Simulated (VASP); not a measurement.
# Cu (Copper): energy above the lowest point against volume scale, fitted and tested on a withheld row

System: Cu (Copper), 1 Cu in the cell, space group Fm-3m. From the study “Cu (Copper) with LDA: from relaxation to properties”.

Method: LDA; plane waves and PAW (Cu) (VASP 6.6.1). Settings shared by all rows: PAW datasets (Cu), PAW release LDA 64, 13×13×13 k-mesh, ENCUT 400 eV, ISMEAR 1, SIGMA 0.2 eV. All values are for a static lattice at zero temperature.

Results; the value marked ? is withheld:

| volume scale | energy above the lowest point (meV/atom) |
| --- | --- |
| 0.94 | 29.59 |
| 0.96 | 13.38 |
| 0.98 | ? |
| 1 | 0.00 |
| 1.02 | 1.35 |
| 1.04 | 7.25 |
| 1.06 | 17.24 |

Q: Choose a law, fit it, and give the withheld energy above the lowest point (volume scale = 0.98).

**Law.** Energy against volume follows the Birch–Murnaghan form, which is a polynomial in the Eulerian strain: third order, a cubic in t = (V/1)^(−2/3) − 1. In symbols, E = c0 + c1 t + c2 t² + c3 t³, with energy above the lowest point in meV/atom.

**Fit.** Least squares on 6 rows gives c0 = -0.014566, c1 = 83.3817, c2 = 14373 and c3 = 7994.26.

| volume scale | t | computed | fit | computed − fit |
| --- | --- | --- | --- | --- |
| 0.94 | 0.042113 | 29.59 | 29.584 | 0.006 |
| 0.96 | 0.027588 | 13.38 | 13.393 | -0.013 |
| 1 | 0 | 0.00 | -0.015 | 0.015 |
| 1.02 | -0.013115 | 1.35 | 1.346 | 0.004 |
| 1.04 | -0.025808 | 7.25 | 7.269 | -0.019 |
| 1.06 | -0.038101 | 17.24 | 17.232 | 0.008 |

The slope vanishes at t = -0.002908, so the minimum lies at V = 1 × (1 + t)^(−3/2) = 1.004.

**Prediction.** At volume scale = 0.98, t = 0.01356, so the law predicts 3.779 meV/atom. The computed value is 3.79 meV/atom, 0.011 above the prediction. The row lies between fitted rows, so this is an interpolation. The miss is about equal to the rms residual of the fit, 0.012.

Wall times in the study that this comes from, which may hold more runs than are used here (VASP, SCF, LDA, Cu, 1 atom, k-mesh 13×13×13, cutoff 400 eV): 6 runs, 4.6 to 8 s each, on 2 MPI ranks of AMD EPYC 7R43 (Zen 3), shared host.

[Hosts, paths, dates, database ids (printed as entryN), source tags and the programs' standing remarks are cut or masked in the printed files.]

[A measured line is paired with the nearest computed mode of its activity, which favours agreement.]

[In band tables of VASP the shares of atoms and orbitals are scaled to a sum of 1 inside the atoms' spheres.]
